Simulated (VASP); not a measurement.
# RbVF3 (Pm-3m) in VASP: single point with PBEsol

Aim: the single point of RbVF3 with PBEsol.

Program: VASP 6.6.1. These are calculated values, not measurements. Logs are shortened: lines on timing, memory, paths and dates and some standing lists are left out, and cuts for length are marked.

**1. The cell of the first run**

Symmetry: Pm-3m, No. 221, cubic system. The conventional cell has a = 4.151 Å, b = 4.151 Å, c = 4.151 Å, α = 90.00°, β = 90.00°, γ = 90.00°. Within 3.9 Å of Rb (site symmetry m-3m) lie 12 F at 2.94 Å and 8 V at 3.59 Å. V (site symmetry m-3m) has 6 F at 2.08 Å within 2.7 Å. Within 2.7 Å of F (site symmetry 4/mmm) lie 2 V at 2.08 Å.

**2. Single point, PBEsol, collinear spin, ferromagnetic start**

POSCAR

```
RbVF3
1.0
    4.1511105215      0.0000000000      0.0000000000
    0.0000000000      4.1511105215      0.0000000000
    0.0000000000      0.0000000000      4.1511105215
Rb V F
1 1 3
Direct
    0.0000000000      0.0000000000      0.0000000000
    0.5000000000      0.5000000000      0.5000000000
    0.5000000000      0.5000000000      0.0000000000
    0.0000000000      0.5000000000      0.5000000000
    0.5000000000      0.0000000000      0.5000000000
```

INCAR.step1

```
SYSTEM = RbVF3
  PREC = Accurate
  ENCUT = 520
  EDIFF = 1E-6
  ISMEAR = 0
  SIGMA = 0.02
  LREAL = .FALSE.
  LASPH = .TRUE.
  NELM = 150
  ALGO = Normal
  ISIF = 2
  LWAVE = .FALSE.
  LCHARG = .TRUE.
  ISPIN = 2
  MAGMOM = 0 2.42 0 0 0
  LMAXMIX = 4
  GGA = PS
  NBANDS = 34
```

KPOINTS.step1

```
regular mesh
0
G
  8 8 8
  0 0 0
```

INCAR.step2

```
SYSTEM = RbVF3
  PREC = Accurate
  ENCUT = 520
  EDIFF = 1E-6
  ISMEAR = -5
  SIGMA = 0.02
  LREAL = .FALSE.
  LASPH = .TRUE.
  NELM = 150
  ALGO = Normal
  ISIF = 2
  LWAVE = .FALSE.
  LCHARG = .FALSE.
  ISPIN = 2
  MAGMOM = 0 2.42 0 0 0
  LORBIT = 11
  LMAXMIX = 4
  GGA = PS
  NEDOS = 2001
  ICHARG = 11
```

KPOINTS.step2

```
regular mesh
0
G
  12 12 12
  0 0 0
```

Potentials or basis: VASP PAW PBE potentials, release 64 (Rb_sv, V_sv, F).

Run with:

```console
> cat potpaw_PBE.64/Rb_sv/POTCAR potpaw_PBE.64/V_sv/POTCAR potpaw_PBE.64/F/POTCAR > POTCAR
> cp INCAR.step1 INCAR
> cp KPOINTS.step1 KPOINTS
> mpirun -np 1 vasp_std > vasp.out
> cp INCAR.step2 INCAR
> cp KPOINTS.step2 KPOINTS
> mpirun -np 1 vasp_std > vasp.out
```

OUTCAR:

```text
SYSTEM = RbVF3
   PREC = Accurate
   ENCUT = 520
   EDIFF = 1E-6
   ISMEAR = -5
   LREAL = .FALSE.
   LASPH = .TRUE.
   NELM = 150
   ISIF = 2
   ISPIN = 2
   LORBIT = 11
   GGA = PS
   ICHARG = 11

 ion  position               nearest neighbor table
   1  0.000  0.000  0.000-   3 2.94   4 2.94   5 2.94   4 2.94   5 2.94   3 2.94   4 2.94   4 2.94
                             3 2.94   5 2.94   5 2.94   3 2.94   2 3.59   2 3.59   2 3.59   2 3.59
   2  0.500  0.500  0.500-   3 2.08   4 2.08   5 2.08   3 2.08   5 2.08   4 2.08   1 3.59   1 3.59
                             1 3.59   1 3.59   1 3.59   1 3.59   1 3.59   1 3.59
   3  0.500  0.500  0.000-   2 2.08   2 2.08   1 2.94   1 2.94   1 2.94   1 2.94
   4  0.000  0.500  0.500-   2 2.08   2 2.08   1 2.94   1 2.94   1 2.94   1 2.94
   5  0.500  0.000  0.500-   2 2.08   2 2.08   1 2.94   1 2.94   1 2.94   1 2.94

  LATTYP: Found a simple cubic cell.
 ALAT       =     4.1511105215

  Lattice vectors:

 A1 = (   4.1511105215,   0.0000000000,   0.0000000000)
 A2 = (   0.0000000000,   4.1511105215,   0.0000000000)
 A3 = (   0.0000000000,   0.0000000000,   4.1511105215)

Analysis of symmetry for initial positions (statically):
=====================================================================
 Subroutine PRICEL returns:
 Original cell was already a primitive cell.

 Routine SETGRP: Setting up the symmetry group for a
 simple cubic supercell.

 Subroutine GETGRP returns: Found 48 space group operations
 (whereof 48 operations were pure point group operations)
 out of a pool of 48 trial point group operations.

The static configuration has the point symmetry O_h .

Analysis of symmetry for dynamics (positions and initial velocities):
=====================================================================
 Subroutine PRICEL returns:
 Original cell was already a primitive cell.

 Routine SETGRP: Setting up the symmetry group for a
 simple cubic supercell.

 Subroutine GETGRP returns: Found 48 space group operations
 (whereof 48 operations were pure point group operations)
 out of a pool of 48 trial point group operations.

The dynamic configuration has the point symmetry O_h .

Analysis of structural, dynamic, and magnetic symmetry:
=====================================================================
 Subroutine PRICEL returns:
 Original cell was already a primitive cell.

 Routine SETGRP: Setting up the symmetry group for a
 simple cubic supercell.

 Subroutine GETGRP returns: Found 48 space group operations
 (whereof 48 operations were pure point group operations)
 out of a pool of 48 trial point group operations.

The overall configuration has the point symmetry O_h .

 Subroutine INISYM returns: Found 48 space group operations
 (whereof 48 operations are pure point group operations),
 and found     1 'primitive' translations

----------------------------------------------------------------------------------------

                                     Primitive cell

  volume of cell :      71.5308

  direct lattice vectors                    reciprocal lattice vectors
     4.151110521  0.000000000  0.000000000     0.240899392  0.000000000  0.000000000
     0.000000000  4.151110521  0.000000000     0.000000000  0.240899392  0.000000000
     0.000000000  0.000000000  4.151110521     0.000000000  0.000000000  0.240899392

  length of vectors
     4.151110521  4.151110521  4.151110521     0.240899392  0.240899392  0.240899392

  position of ions in fractional coordinates (direct lattice)
     0.000000000  0.000000000  0.000000000
     0.500000000  0.500000000  0.500000000
     0.500000000  0.500000000  0.000000000
     0.000000000  0.500000000  0.500000000
     0.500000000  0.000000000  0.500000000

  ion indices of the primitive-cell ions
   primitive index   ion index
                 1           1
                 2           2
                 3           3
                 4           4
                 5           5

----------------------------------------------------------------------------------------

 KPOINTS: regular mesh

Automatic generation of k-mesh.
[... 27 lines left out ...]
  0.166667  0.000000  0.000000      6.000000
  0.250000  0.000000  0.000000      6.000000
  0.333333  0.000000  0.000000      6.000000
  0.416667  0.000000  0.000000      6.000000
[... 16 lines left out ...]
  0.333333  0.333333  0.000000     12.000000
  0.416667  0.333333  0.000000     24.000000
 [... further k-points ...]
   k-points           NKPTS =     84   k-points in BZ     NKDIM =     84   number of bands    NBANDS=     26
   number of dos      NEDOS =   2001   number of ions     NIONS =      5
   total plane-waves  NPLWV =  32768
   dimension x,y,z NGX =    32 NGY =   32 NGZ =   32
   dimension x,y,z NGXF=    64 NGYF=   64 NGZF=   64
   ions per type =               1   1   3
   NGX,Y,Z   is equivalent  to a cutoff of  12.82, 12.82, 12.82 a.u.
   NGXF,Y,Z  is equivalent  to a cutoff of  25.63, 25.63, 25.63 a.u.
 SYSTEM =  RbVF3
   PREC   = accura    normal or accurate (medium, high low for compatibility)
   ISTART =      0    job   : 0-new  1-cont  2-samecut
   ICHARG =     11    charge: 1-file 2-atom 10-const
   ISPIN  =      2    spin polarized calculation?
   LNONCOLLINEAR =      F non collinear calculations
   LSORBIT =      F    spin-orbit coupling
   LASPH  =      T    aspherical Exc in radial PAW
   ENCUT  =  520.0 eV  38.22 Ry    6.18 a.u.   7.72  7.72  7.72*2*pi/ulx,y,z
   NELM   =    150;   NELMIN=  2; NELMDL=  0     # of ELM steps
   EDIFF  = 0.1E-05   stopping-criterion for ELM
   LREAL  =      F    real-space projection
   EDIFFG = 0.1E-04   stopping-criterion for IOM
   NSW    =      0    number of steps for IOM
   IBRION =     -1    ionic relax: 0-MD 1-quasi-New 2-CG
   NFREE  =      0    steps in history (QN), initial steepest desc. (CG)
   ISIF   =      2    stress and relaxation
   ISYM   =      2    0-nonsym 1-usesym 2-fastsym
   POTIM  = 0.5000    time-step for ionic-motion
   TEBEG  =    0.0;   TEEND  =   0.0 temperature during run
   PSTRESS=    0.0 pullay stress
   NELECT =      43.0000    total number of electrons
   NUPDOWN=      -1.0000    fix difference up-down
   EMIN   =  10.00;   EMAX   =-10.00  energy-range for DOS
   EFERMI =   0.00;   METHOD = LEGACY
   ISMEAR =    -5;   SIGMA  =   0.02  broadening in eV -4-tet -1-fermi 0-gaus
   EFERMI_NEDOS =   21; number of points for ismear=-14 and -15
   IALGO  =     38    algorithm
   IMIX   =      4    mixing-type and parameters
     AMIX     =   0.40;   BMIX     =  1.00
     AMIX_MAG =   1.60;   BMIX_MAG =  1.00
  volume/ion in A,a.u.               =      14.31        96.54
  Fermi-wavevector in a.u.,A,eV,Ry     =   1.381656  2.610952 25.973170  1.908974
  Thomas-Fermi vector in A             =   2.506420
   LORBIT       =     11    0 simple, 1 ext, 2 COOP (PROOUT), +10 PAW based schemes
   GGA     = PS    functional components
   LHFCALC =     F    Hartree Fock is set to
   AEXX    =    0.0000 exact exchange contribution
   IVDW    =     0    specifies the selected vdW correction
   LEPSILON=     F    determine dielectric tensor
   LRPA    =     F    only Hartree local field effects (RPA)
 spin polarized calculation
 Fermi weights with tetrahedron method with Bloechl corrections
  energy-cutoff  :      520.00
  volume of cell :       71.53
 maximum number of plane-waves:      1956
 NGX is ok and might be reduce to    32

 number of electron      43.0000005 magnetization       3.0000008

 Free energy of the ion-electron system (eV)
  ---------------------------------------------------
  ext. energy  EPLUGINS =         0.00000000
  ---------------------------------------------------
  free energy    TOTEN  =       -29.47010622 eV

  energy without entropy =      -29.47010622  energy(sigma->0) =      -29.47010622

 E-fermi :   4.9072     XC(G=0): -10.2027

 val. band max:        4.8739776127   @ k =   0.5000   0.5000   0.5000
 cond. band min:       5.4407917402   @ k =   0.0000   0.0000   0.0000
 fundamental gap:      0.5668141275
 Fermi energy:         4.9071813520

 spin component 1

 k-point     1 :       0.0000    0.0000    0.0000
  band No.  band energies     occupation
      1     -60.2352      1.00000
      2     -34.2780      1.00000
      3     -34.2779      1.00000
      4     -34.2779      1.00000
      5     -23.2125      1.00000
      6     -20.8403      1.00000
[... 685 lines left out ...]
     25       7.1846      0.00000
     26       9.1877      0.00000

 [... further k-points ...]

 spin component 2

 k-point     1 :       0.0000    0.0000    0.0000
  band No.  band energies     occupation
      1     -57.6426      1.00000
      2     -31.7174      1.00000
      3     -31.7174      1.00000
      4     -31.7174      1.00000
      5     -23.2054      1.00000
      6     -20.7694      1.00000
[... 685 lines left out ...]
     25       8.5544      0.00000
     26       9.6069      0.00000

 [... further k-points ...]

------------------------ aborting loop because EDIFF is reached ----------------------------------------

  FORCE on cell =-STRESS in cart. coord.  units (eV):
  Direction    XX          YY          ZZ          XY          YZ          ZX
  --------------------------------------------------------------------------------------
  -------------------------------------------------------------------------------------
  Total        0.0607212      0.0607212      0.0607212      0.0000000      0.0000000     -0.0000000
  in kB        1.3600590      1.3600590      1.3600590      0.0000000      0.0000000     -0.0000000
  external PRESSURE =       1.3600590 kB  Pullay stress =       0.0000000 kB

 VOLUME and BASIS-vectors are now :
 -----------------------------------------------------------------------------
  energy-cutoff  :      520.00
  volume of cell :       71.53
      direct lattice vectors                 reciprocal lattice vectors
     4.151110521  0.000000000  0.000000000     0.240899392  0.000000000  0.000000000
     0.000000000  4.151110521  0.000000000     0.000000000  0.240899392  0.000000000
     0.000000000  0.000000000  4.151110521     0.000000000  0.000000000  0.240899392

 POSITION                                       TOTAL-FORCE (eV/Angst)
 -----------------------------------------------------------------------------------
      0.00000      0.00000      0.00000         0.000000      0.000000      0.000000
      2.07556      2.07556      2.07556         0.000000      0.000000      0.000000
      2.07556      2.07556      0.00000         0.000000      0.000000      0.000000
      0.00000      2.07556      2.07556         0.000000      0.000000      0.000000
      2.07556      0.00000      2.07556         0.000000      0.000000      0.000000
 -----------------------------------------------------------------------------------
    total drift:                                0.000000     -0.000000     -0.000000

  FREE ENERGIE OF THE ION-ELECTRON SYSTEM (eV)
  ---------------------------------------------------
  free  energy   TOTEN  =       -29.4701062167 eV

  energy  without entropy=      -29.4701062167  energy(sigma->0) =      -29.47010622

 total charge

# of ion       s       p       d       tot
------------------------------------------
    1        1.936   5.359   0.029   7.324
    2        2.134   6.118   3.137  11.390
    3        1.727   4.365   0.000   6.093
    4        1.727   4.365   0.000   6.093
    5        1.727   4.365   0.000   6.093
--------------------------------------------------
tot          9.252  24.573   3.166  36.992

 magnetization (x)

# of ion       s       p       d       tot
------------------------------------------
    1       -0.000   0.000   0.003   0.004
    2        0.012   0.012   2.629   2.653
    3       -0.001   0.020   0.000   0.019
    4       -0.001   0.020   0.000   0.019
    5       -0.001   0.020   0.000   0.019
--------------------------------------------------
tot          0.009   0.074   2.632   2.715
```

Run time: 96 s. Hardware: 1 thread of Intel Xeon 6975P-C (Granite Rapids), shared host; peak memory 0.37 GiB.

Results:

```
Net moment                                            : 3.00 μB per cell
Site moments                                          : Rb +0.00; V +2.65; F +0.02 μB
Valence electrons inside the program's atomic spheres : Rb 7.32; V 11.39; F 6.09
```

Levels at points of the mesh, in eV from the valence-band top:
Spin up:
| k point | band 19 | band 20 | band 21 | band 22 | band 23 | band 24 | band 25 | band 26 |
| --- | --- | --- | --- | --- | --- | --- | --- | --- |
| (0.00, 0.00, 0.00) | -6.36 | -6.36 | -1.20 | -1.20 | -1.20 | 0.57 | 0.57 | 0.99 |
| (0.50, 0.00, 0.00) | -6.63 | -6.63 | -1.13 | -0.47 | -0.47 | 0.61 | 1.46 | 3.61 |
| (0.50, 0.50, 0.00) | -6.69 | -6.16 | -0.48 | -0.48 | -0.02 | 0.92 | 2.70 | 4.52 |
| (0.50, 0.50, 0.50) | -6.14 | -6.14 | 0.00 | 0.00 | 0.00 | 2.70 | 2.70 | 3.94 |
Spin down:
```
           k point  band 17  band 18  band 19  band 20  band 21  band 22  band 23  band 24
(0.00, 0.00, 0.00)    -6.60    -6.30    -6.30    -6.30     1.43     1.54     1.54     1.54
(0.50, 0.00, 0.00)    -6.78    -6.78    -6.56    -6.56     1.70     2.13     2.33     2.33
(0.50, 0.50, 0.00)    -7.07    -6.59    -6.59    -6.08     2.26     2.26     2.36     2.77
(0.50, 0.50, 0.50)    -7.23    -6.06    -6.06    -6.06     2.85     2.85     2.85     4.07
```

Caveat: the PAW data sets were made with another functional, which shifts forces and pressure a little.
